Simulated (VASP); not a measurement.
# GaMo3 (Pm-3n) in VASP: further runs, part 2 of 2

VASP 6.6.1. Earlier steps stand in the parts before.

## Step 4: Single point, r2SCAN

This run uses another cell than the first one, of 14.76 Å³/atom.

Input file POSCAR:

```
GaMo3
1.0
    4.9059034100      0.0000000000      0.0000000000
    0.0000000000      4.9059034100      0.0000000000
    0.0000000000      0.0000000000      4.9059034100
Ga Mo
2 6
Direct
    0.0000000000      0.0000000000      0.0000000000
    0.5000000000      0.5000000000      0.5000000000
    0.2500000000      0.0000000000      0.5000000000
    0.5000000000      0.7500000000      0.0000000000
    0.7500000000      0.0000000000      0.5000000000
    0.5000000000      0.2500000000      0.0000000000
    0.0000000000      0.5000000000      0.7500000000
    0.0000000000      0.5000000000      0.2500000000
```

Input file INCAR.step1:

```
SYSTEM = GaMo3
ALGO = Normal
EDIFF = 1E-4
ENCUT = 520
GGA = PE
ISMEAR = -1
LASPH = .TRUE.
LCHARG = .FALSE.
LREAL = .FALSE.
LWAVE = .TRUE.
NBANDS = 65
NELM = 80
PREC = Accurate
SIGMA = 0.1
```

Input file INCAR.step2:

```
SYSTEM = GaMo3
ALGO = Normal
EDIFF = 1E-6
ENCUT = 520
ISIF = 2
ISMEAR = -1
ISTART = 1
LASPH = .TRUE.
LCHARG = .TRUE.
LELF = .TRUE.
LMIXTAU = .TRUE.
LREAL = .FALSE.
LVHAR = .TRUE.
LWAVE = .FALSE.
METAGGA = R2SCAN
NBANDS = 65
NELM = 80
PREC = Accurate
SIGMA = 0.1
```

Input file KPOINTS:

```
k-points
0
G
  7 7 7
  0 0 0
```

Potentials or basis: VASP PAW PBE potentials, release 64 (Ga_d, Mo_sv).

The run is started by

```sh
$ cat potpaw_PBE.64/Ga_d/POTCAR potpaw_PBE.64/Mo_sv/POTCAR > POTCAR
$ cp INCAR.step1 INCAR
$ mpirun -np 1 vasp_std > vasp.out
$ cp INCAR.step2 INCAR
$ mpirun -np 1 vasp_std > vasp.out
```

OUTCAR:

```text
SYSTEM = GaMo3
   EDIFF = 1E-6
   ENCUT = 520
   ISIF = 2
   ISMEAR = -1
   ISTART = 1
   LASPH = .TRUE.
   LREAL = .FALSE.
   METAGGA = R2SCAN
   NELM = 80
   PREC = Accurate

 ion  position               nearest neighbor table
   1  0.000  0.000  0.000-   3 2.74   4 2.74   5 2.74   6 2.74   7 2.74   8 2.74   3 2.74   5 2.74
                             7 2.74   8 2.74   4 2.74   6 2.74
   2  0.500  0.500  0.500-   3 2.74   4 2.74   5 2.74   6 2.74   7 2.74   8 2.74   4 2.74   6 2.74
                             3 2.74   5 2.74   7 2.74   8 2.74
   3  0.250  0.000  0.500-   5 2.45   5 2.45   1 2.74   1 2.74   2 2.74   2 2.74   8 3.00   7 3.00
                             8 3.00   7 3.00   6 3.00   4 3.00   4 3.00   6 3.00
   4  0.500  0.750  0.000-   6 2.45   6 2.45   1 2.74   2 2.74   2 2.74   1 2.74   8 3.00   7 3.00
                             7 3.00   8 3.00   3 3.00   5 3.00   3 3.00   5 3.00
   5  0.750  0.000  0.500-   3 2.45   3 2.45   1 2.74   1 2.74   2 2.74   2 2.74   8 3.00   7 3.00
                             8 3.00   7 3.00   6 3.00   4 3.00   4 3.00   6 3.00
   6  0.500  0.250  0.000-   4 2.45   4 2.45   1 2.74   2 2.74   2 2.74   1 2.74   8 3.00   7 3.00
                             7 3.00   8 3.00   5 3.00   3 3.00   3 3.00   5 3.00
   7  0.000  0.500  0.750-   8 2.45   8 2.45   1 2.74   2 2.74   1 2.74   2 2.74   3 3.00   4 3.00
                             5 3.00   3 3.00   5 3.00   6 3.00   4 3.00   6 3.00
   8  0.000  0.500  0.250-   7 2.45   7 2.45   1 2.74   2 2.74   1 2.74   2 2.74   3 3.00   4 3.00
                             5 3.00   3 3.00   5 3.00   6 3.00   4 3.00   6 3.00

  LATTYP: Found a simple cubic cell.
 ALAT       =     4.9059034100

  Lattice vectors:

 A1 = (   4.9059034100,   0.0000000000,   0.0000000000)
 A2 = (   0.0000000000,   4.9059034100,   0.0000000000)
 A3 = (   0.0000000000,   0.0000000000,   4.9059034100)

Analysis of symmetry for initial positions (statically):
=====================================================================
 Subroutine PRICEL returns:
 Original cell was already a primitive cell.

 Routine SETGRP: Setting up the symmetry group for a
 simple cubic supercell.

 Subroutine GETGRP returns: Found 48 space group operations
 (whereof 24 operations were pure point group operations)
 out of a pool of 48 trial point group operations.

[... 152 lines left out ...]
   LEPSILON=     F    determine dielectric tensor
   LRPA    =     F    only Hartree local field effects (RPA)
 non-spin polarized calculation
  energy-cutoff  :      520.00
  volume of cell :      118.07
 maximum number of plane-waves:      3191
   NGX = 19   NGY = 19   NGZ = 19

 number of electron     110.0000028 magnetization

 Free energy of the ion-electron system (eV)
  ---------------------------------------------------
  ext. energy  EPLUGINS =         0.00000000
  ---------------------------------------------------
  free energy    TOTEN  =      -180.86193340 eV

  energy without entropy =     -180.75303635  energy(sigma->0) =     -180.80748488

 E-fermi :  11.8259     XC(G=0): -14.6758

 val. band max:       11.7996721693   @ k =   0.4286   0.2857   0.0000
 cond. band min:      11.8452490642   @ k =   0.4286   0.4286   0.0000
 fundamental gap:      0.0455768949
 Fermi energy:        11.8259132266

 k-point     1 :       0.0000    0.0000    0.0000
  band No.  band energies     occupation
      1     -51.2143      2.00000
      2     -51.0909      2.00000
      3     -51.0909      2.00000
      4     -50.7421      2.00000
      5     -50.7421      2.00000
      6     -50.7421      2.00000
[... 1349 lines left out ...]
     64      13.8468      0.00000
     65      13.9988      0.00000

------------------------ aborting loop because EDIFF is reached ----------------------------------------

  FORCE on cell =-STRESS in cart. coord.  units (eV):
  Direction    XX          YY          ZZ          XY          YZ          ZX
  --------------------------------------------------------------------------------------
  -------------------------------------------------------------------------------------
  Total        4.5140198      4.5140198      4.5140198     -0.0000000     -0.0000000     -0.0000000
  in kB       61.2515476     61.2515476     61.2515476     -0.0000000     -0.0000000     -0.0000000
  external PRESSURE =      61.2515476 kB  Pullay stress =       0.0000000 kB

 VOLUME and BASIS-vectors are now :
 -----------------------------------------------------------------------------
  energy-cutoff  :      520.00
  volume of cell :      118.07
      direct lattice vectors                 reciprocal lattice vectors
     4.905903410  0.000000000  0.000000000     0.203836056  0.000000000  0.000000000
     0.000000000  4.905903410  0.000000000     0.000000000  0.203836056  0.000000000
     0.000000000  0.000000000  4.905903410     0.000000000  0.000000000  0.203836056

 POSITION                                       TOTAL-FORCE (eV/Angst)
 -----------------------------------------------------------------------------------
      0.00000      0.00000      0.00000         0.000000     -0.000000     -0.000000
      2.45295      2.45295      2.45295         0.000000     -0.000000     -0.000000
      1.22648      0.00000      2.45295        -0.000000     -0.000000      0.000000
      2.45295      3.67943      0.00000         0.000000     -0.000000      0.000000
      3.67943      0.00000      2.45295         0.000000      0.000000     -0.000000
      2.45295      1.22648      0.00000        -0.000000     -0.000000      0.000000
      0.00000      2.45295      3.67943        -0.000000      0.000000      0.000000
      0.00000      2.45295      1.22648         0.000000      0.000000     -0.000000
 -----------------------------------------------------------------------------------
    total drift:                                0.000000      0.000000     -0.000000

  FREE ENERGIE OF THE ION-ELECTRON SYSTEM (eV)
  ---------------------------------------------------
  free  energy   TOTEN  =      -180.8619334020 eV

  energy  without entropy=     -180.7530363481  energy(sigma->0) =     -180.80748488
```

OSZICAR.step1:

```text
N       E                     dE             d eps       ncg     rms          rms(c)
DAV:   1     0.173110490112E+04    0.17311E+04   -0.59384E+04  3115   0.254E+03
DAV:   2     0.129026631227E+03   -0.16021E+04   -0.15573E+04  2776   0.764E+02
DAV:   3    -0.613445428704E+02   -0.19037E+03   -0.17682E+03  2929   0.226E+02
DAV:   4    -0.758821643280E+02   -0.14538E+02   -0.14017E+02  3346   0.544E+01
DAV:   5    -0.763665091904E+02   -0.48434E+00   -0.47705E+00  3606   0.100E+01    0.395E+01
DAV:   6    -0.730061325236E+02    0.33604E+01   -0.97491E+00  2811   0.146E+01    0.110E+01
DAV:   7    -0.726739669625E+02    0.33217E+00   -0.14183E+00  3504   0.571E+00    0.235E+00
DAV:   8    -0.726353372060E+02    0.38630E-01   -0.10887E-01  3352   0.180E+00    0.382E-01
DAV:   9    -0.726347428899E+02    0.59432E-03   -0.12400E-02  3439   0.755E-01    0.245E-01
DAV:  10    -0.726348388516E+02   -0.95962E-04   -0.95426E-04  3235   0.207E-01
   1 F= -.72634839E+02 E0= -.72577601E+02  d E =-.114475E+00
```

It took 7.9 min on 1 thread of Intel Xeon 8259CL, shared host; peak memory 0.29 GiB.

Results:

```yaml
Free_energy: -180.8619 eV
Pressure: 6.1 GPa
Band_gap_on_the_k_mesh: zero (bands 55 and 56 overlap by 2.35 eV)
```

Caveat: the cell stands under pressure; the PAW data sets were made with another functional, which shifts forces and pressure a little.

## Step 5: The runs side by side

```csv
cell,gap on the mesh (eV),pressure (GPa)
"a = 4.838 Å, 8 atoms",none,18.3
"a = 4.872 Å, 8 atoms",none,11.9
"a = 4.906 Å, 8 atoms",none,6.1
```

Alike in all rows: task single point; level r2SCAN; potentials or basis VASP PAW PBE potentials, release 64 (Ga_d, Mo_sv); no spin polarisation; k mesh 7 × 7 × 7; cutoff (eV) 520; smearing fermi-dirac 0.1 eV.

Caveats: the cell stands under pressure; the PAW data sets were made with another functional, which shifts forces and pressure a little.

Total energies depend on the potentials used, so only differences within one code and one set of settings carry meaning.

The gap in the log of VASP goes by the Fermi energy; the results here count the filled bands.